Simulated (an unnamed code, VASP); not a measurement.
## SnO2 (Cassiterite) in two plane-wave programs

One calculation is typed for both programs; each brings its own data sets. How far apart do they land? The cell is taken from a series of runs on this material, whose earlier steps may have relaxed, scaled, displaced or heated it; both programs get it as it stands.

Calculated with the unnamed code; plane waves, with VASP 6.6.1 beside it; HSE06.

## 1. Starting point

The structure is tetragonal, space group P4_2/mnm (No. 136). Conventional cell: a = 4.833 Å, b = 4.833 Å, c = 3.187 Å, α = 90.00°, β = 90.00°, γ = 90.00°. Nearest to Sn lie 6 O at 2.07 to 2.09 Å. Nearest to O lie 3 Sn at 2.07 to 2.09 Å. Farther neighbours and most contacts between anions are not listed.

Structure file:

```xyz
6
Lattice="4.8328 0.0000 0.0000 0.0000 4.8328 0.0000 0.0000 0.0000 3.1865" Properties=species:S:1:pos:R:3 pbc="T T T"
Sn    0.0000    0.0000    0.0000
Sn    2.4164    2.4164    1.5933
O     1.4785    1.4785    0.0000
O     0.9379    3.8949    1.5933
O     3.3543    3.3543    0.0000
O     3.8949    0.9379    1.5933
```

## 2. VASP: single point, HSE06

A single point takes one fixed geometry, so differences don't come from the geometry; what else differs is listed under the comparison.

Lines of VASP's logs that name or quote its potential files are left out.

The run reads the wave functions of an earlier VASP run, which isn't shown here.

INCAR reads:

```
SYSTEM = SnO2
PREC = Accurate
ENCUT = 520
EDIFF = 1E-06
NELM = 100
ISMEAR = 0
SIGMA = 0.01
LREAL = .FALSE.
ALGO = Normal
LHFCALC = .TRUE.
AEXX = 0.25
GGA = PE
HFSCREEN = 0.208
LASPH = .TRUE.
NBANDS = 32
PRECFOCK = Fast
LORBIT = 11
LWAVE = .FALSE.
LCHARG = .FALSE.
KPAR = 8
ISIF = 2
```

POSCAR reads:

```
SnO2
1.0
    4.8327600000      0.0000000000      0.0000000000
    0.0000000000      4.8327600000      0.0000000000
    0.0000000000      0.0000000000      3.1865000000
Sn O
2 4
Direct
    0.0000000000      0.0000000000      0.0000000000
    0.5000000000      0.5000000000      0.5000000000
    0.3059321215      0.3059321215      0.0000000000
    0.1940678785      0.8059321215      0.5000000000
    0.6940678785      0.6940678785      0.0000000000
    0.8059321215      0.1940678785      0.5000000000
```

KPOINTS reads:

```
Automatic mesh
0
Gamma
4 4 4
0 0 0
```

PAW data sets: Sn_d and O (PBE family, release 64).

Launch:

```sh
$ mpirun -np 8 vasp_std
```

Numbers of over 12 decimals in the logs are rounded to 6 here.

The log of the run:

```text
[banner, memory and clock lines left out]
running    8 mpi-ranks, on    1 nodes
 distrk:  each k-point on    1 cores,    8 groups
 distr:  one band on    1 cores,    1 groups

 POSCAR found type information on POSCAR SnO
 POSCAR found :  2 types and       6 ions
|                                                                             |
|           W    W    AA    RRRRR   N    N  II  N    N   GGGG   !!!           |
|           W    W   A  A   R    R  NN   N  II  NN   N  G    G  !!!           |
|           W    W  A    A  R    R  N N  N  II  N N  N  G       !!!           |
|           W WW W  AAAAAA  RRRRR   N  N N  II  N  N N  G  GGG   !            |
|           WW  WW  A    A  R   R   N   NN  II  N   NN  G    G                |
|           W    W  A    A  R    R  N    N  II  N    N   GGGG   !!!           |
|                                                                             |
|     For optimal performance we recommend to set                             |
|       NCORE = 2 up to number-of-cores-per-socket                            |
|     NCORE specifies how many cores store one orbital (NPAR=cpu/NCORE).      |
|     This setting can greatly improve the performance of VASP for DFT.       |
|     The default, NCORE=1 might be grossly inefficient on modern             |
|     multi-core architectures or massively parallel machines. Do your        |
|     Unfortunately you need to use the default for GW and RPA                |
|     calculations (for HF NCORE is supported but not extensively tested      |
|     yet).                                                                   |
|                                                                             |

 LDA part: xc-table for (Slater+PW92), standard interpolation
 found WAVECAR, reading the header
 POSCAR, INCAR and KPOINTS ok, starting setup
 FFT: planning ... GRIDC
 FFT: planning ... GRID_SOFT
 FFT: planning ... GRID
 reading WAVECAR
 the WAVECAR file was read successfully
 initial charge from wavefunction
 entering main loop
       N       E                     dE             d eps       ncg     rms          rms(c)
DAV:   1    -0.473092979485E+02   -0.47309E+02   -0.11449E+00  1320   0.958E+00    0.135E+00
DAV:   2    -0.473316427719E+02   -0.22345E-01   -0.99496E-02  1408   0.241E+00    0.116E+00
DAV:   3    -0.473275532740E+02    0.40895E-02   -0.88090E-03  1904   0.106E+00    0.784E-01
DAV:   4    -0.473268335053E+02    0.71977E-03   -0.19311E-03  1728   0.348E-01    0.472E-01
DAV:   5    -0.473265013100E+02    0.33220E-03   -0.21867E-04  1400   0.144E-01    0.276E-01
DAV:   6    -0.473263957487E+02    0.10556E-03   -0.85528E-05  1408   0.813E-02    0.162E-01
DAV:   7    -0.473263652973E+02    0.30451E-04   -0.18537E-05  1752   0.453E-02    0.974E-02
DAV:   8    -0.473263562974E+02    0.89999E-05   -0.64008E-06  1464   0.294E-02    0.588E-02
DAV:   9    -0.473263542523E+02    0.20450E-05   -0.22954E-06  1104   0.174E-02    0.354E-02
DAV:  10    -0.473263540066E+02    0.24568E-06   -0.16556E-06   928   0.120E-02
   1 F= -.47326354E+02 E0= -.47326354E+02  d E =-.528332E-41
```

Hardware: 8 MPI ranks of Intel Xeon Platinum 8259CL at 2.50GHz (Skylake/Cascade Lake), shared host.

OUTCAR, selected parts (step 2):

```text
ion  position               nearest neighbor table
   1  0.000  0.000  0.000-   4 2.07   6 2.07   4 2.07   6 2.07   5 2.09   3 2.09
   2  0.500  0.500  0.500-   3 2.07   5 2.07   3 2.07   5 2.07   4 2.09   6 2.09
   3  0.306  0.306  0.000-   2 2.07   2 2.07   1 2.09
   4  0.194  0.806  0.500-   1 2.07   1 2.07   2 2.09
   5  0.694  0.694  0.000-   2 2.07   2 2.07   1 2.09
   6  0.806  0.194  0.500-   1 2.07   1 2.07   2 2.09

  LATTYP: Found a simple tetragonal cell.
 ALAT       =     4.8327600000
 C/A-ratio  =     0.6593540751

 Subroutine GETGRP returns: Found 16 space group operations
 (whereof  8 operations were pure point group operations)

The static configuration has the point symmetry D_2h.
 The point group associated with its full space group is D_4h.

 Found     18 irreducible k-points:

   k-points           NKPTS =     18   k-points in BZ     NKDIM =     64   number of bands    NBANDS=     32

   dimension x,y,z NGX =    36 NGY =   36 NGZ =   24
   dimension x,y,z NGXF=    72 NGYF=   72 NGZF=   48

   ENCUT  =  520.0 eV  38.22 Ry    6.18 a.u.   8.99  8.99  5.92*2*pi/ulx,y,z

   NELECT =      52.0000    total number of electrons

 k-points in reciprocal lattice and weights: Automatic mesh
   0.00000000  0.00000000  0.00000000       0.016
   0.25000000  0.00000000  0.00000000       0.062
   0.50000000  0.00000000  0.00000000       0.031
   0.25000000  0.25000000  0.00000000       0.062
   0.50000000  0.25000000  0.00000000       0.062
   0.50000000  0.50000000  0.00000000       0.016
   0.00000000  0.00000000  0.25000000       0.031
   0.25000000  0.00000000  0.25000000       0.125
   0.50000000  0.00000000  0.25000000       0.062
[...]
0.50000000  0.25000000  0.50000000       0.062
   0.50000000  0.50000000  0.50000000       0.016

  exchange ACFDT corr.  =         0.00000000  see jH, gK, PRB 81, 115126

 average (electrostatic) potential at core
       1 -93.9779       2 -93.9779       3 -62.1093       4 -62.1093       5 -62.1093
       6 -62.1093

 E-fermi :   4.4362

 k-point     1 :       0.0000    0.0000    0.0000
  band No.  band energies     occupation
    ...
     22       3.3437      2.00000
     23       3.3437      2.00000
     24       3.6380      2.00000
     25       3.6380      2.00000
     26       4.3436      2.00000
     27       6.9246      0.00000
     28      12.3769      0.00000
     29      12.4615      0.00000
     30      12.4615      0.00000
     31      16.4352      0.00000
    ...

 k-point     2 :       0.2500    0.0000    0.0000
  band No.  band energies     occupation
    ...
     22       2.8056      2.00000
     23       3.3636      2.00000
     24       3.3945      2.00000
     25       3.6712      2.00000
     26       4.0667      2.00000
     27       8.1893      0.00000
     28      11.7277      0.00000
     29      12.7408      0.00000
     30      12.9950      0.00000
     31      16.9537      0.00000
    ...

 k-point     3 :       0.5000    0.0000    0.0000
  band No.  band energies     occupation
    ...
     22       2.4152      2.00000
     23       3.4009      2.00000
     24       3.4009      2.00000
     25       3.7548      2.00000
     26       3.7548      2.00000
     27      10.2458      0.00000
     28      10.2458      0.00000
     29      13.2774      0.00000
     30      13.2774      0.00000
     31      17.0544      0.00000
    ...

  Total       -2.7967459     -2.7967459     -1.7102528      0.0000000      0.0000000      0.0000000
  in kB      -60.2086957    -60.2086957    -36.8185359      0.0000000      0.0000000      0.0000000
  external PRESSURE =     -52.4119758 kB  Pullay stress =       0.0000000 kB

  energy-cutoff  :      520.00
  volume of cell :       74.42
      direct lattice vectors                 reciprocal lattice vectors
     4.832760000  0.000000000  0.000000000     0.206921097  0.000000000  0.000000000
     0.000000000  4.832760000  0.000000000     0.000000000  0.206921097  0.000000000
     0.000000000  0.000000000  3.186500000     0.000000000  0.000000000  0.313823945

 POSITION                                       TOTAL-FORCE (eV/Angst)
 -----------------------------------------------------------------------------------
      0.00000      0.00000      0.00000         0.000000     -0.000000      0.000000
      2.41638      2.41638      1.59325         0.000000     -0.000000      0.000000
      1.47850      1.47850      0.00000         0.074091      0.074091     -0.000000
      0.93788      3.89488      1.59325        -0.074091      0.074091      0.000000
      3.35426      3.35426      0.00000        -0.074091     -0.074091      0.000000
      3.89488      0.93788      1.59325         0.074091     -0.074091      0.000000
 -----------------------------------------------------------------------------------
    total drift:                               -0.000009     -0.000010     -0.000013

  FREE ENERGIE OF THE ION-ELECTRON SYSTEM (eV)
  ---------------------------------------------------
  free  energy   TOTEN  =       -47.3263540066 eV

  energy  without entropy=      -47.3263540066  energy(sigma->0) =      -47.32635401

 total charge
# of ion       s       p       d       tot
------------------------------------------
    1        0.849   1.056  10.363  12.268
    2        0.849   1.056  10.363  12.268
    3        1.561   3.526   0.000   5.087
    4        1.561   3.526   0.000   5.087
    5        1.561   3.526   0.000   5.087
    6        1.561   3.526   0.000   5.087
--------------------------------------------------
tot          7.940  16.217  20.726  44.883

[... 3 further parts left out ...]
```

The run ends at a pressure of -5.24 GPa, with forces up to 0.10 eV/Å.

(Continued in part 2 of 2.)

[Lines on the potential files, build, host, timing and source positions are cut from VASP's logs without a mark.]

[Logs are printed without paths, hosts, clocks, repeated set-up lines and the standing remarks that a program may print on its own settings, such as how far it seeks lower states.]

[Hosts, paths, dates, database ids (printed as entryN), source tags and the programs' standing remarks are cut or masked in the printed files.]

[VASP runs that did not converge can be left out without a line of their own.]
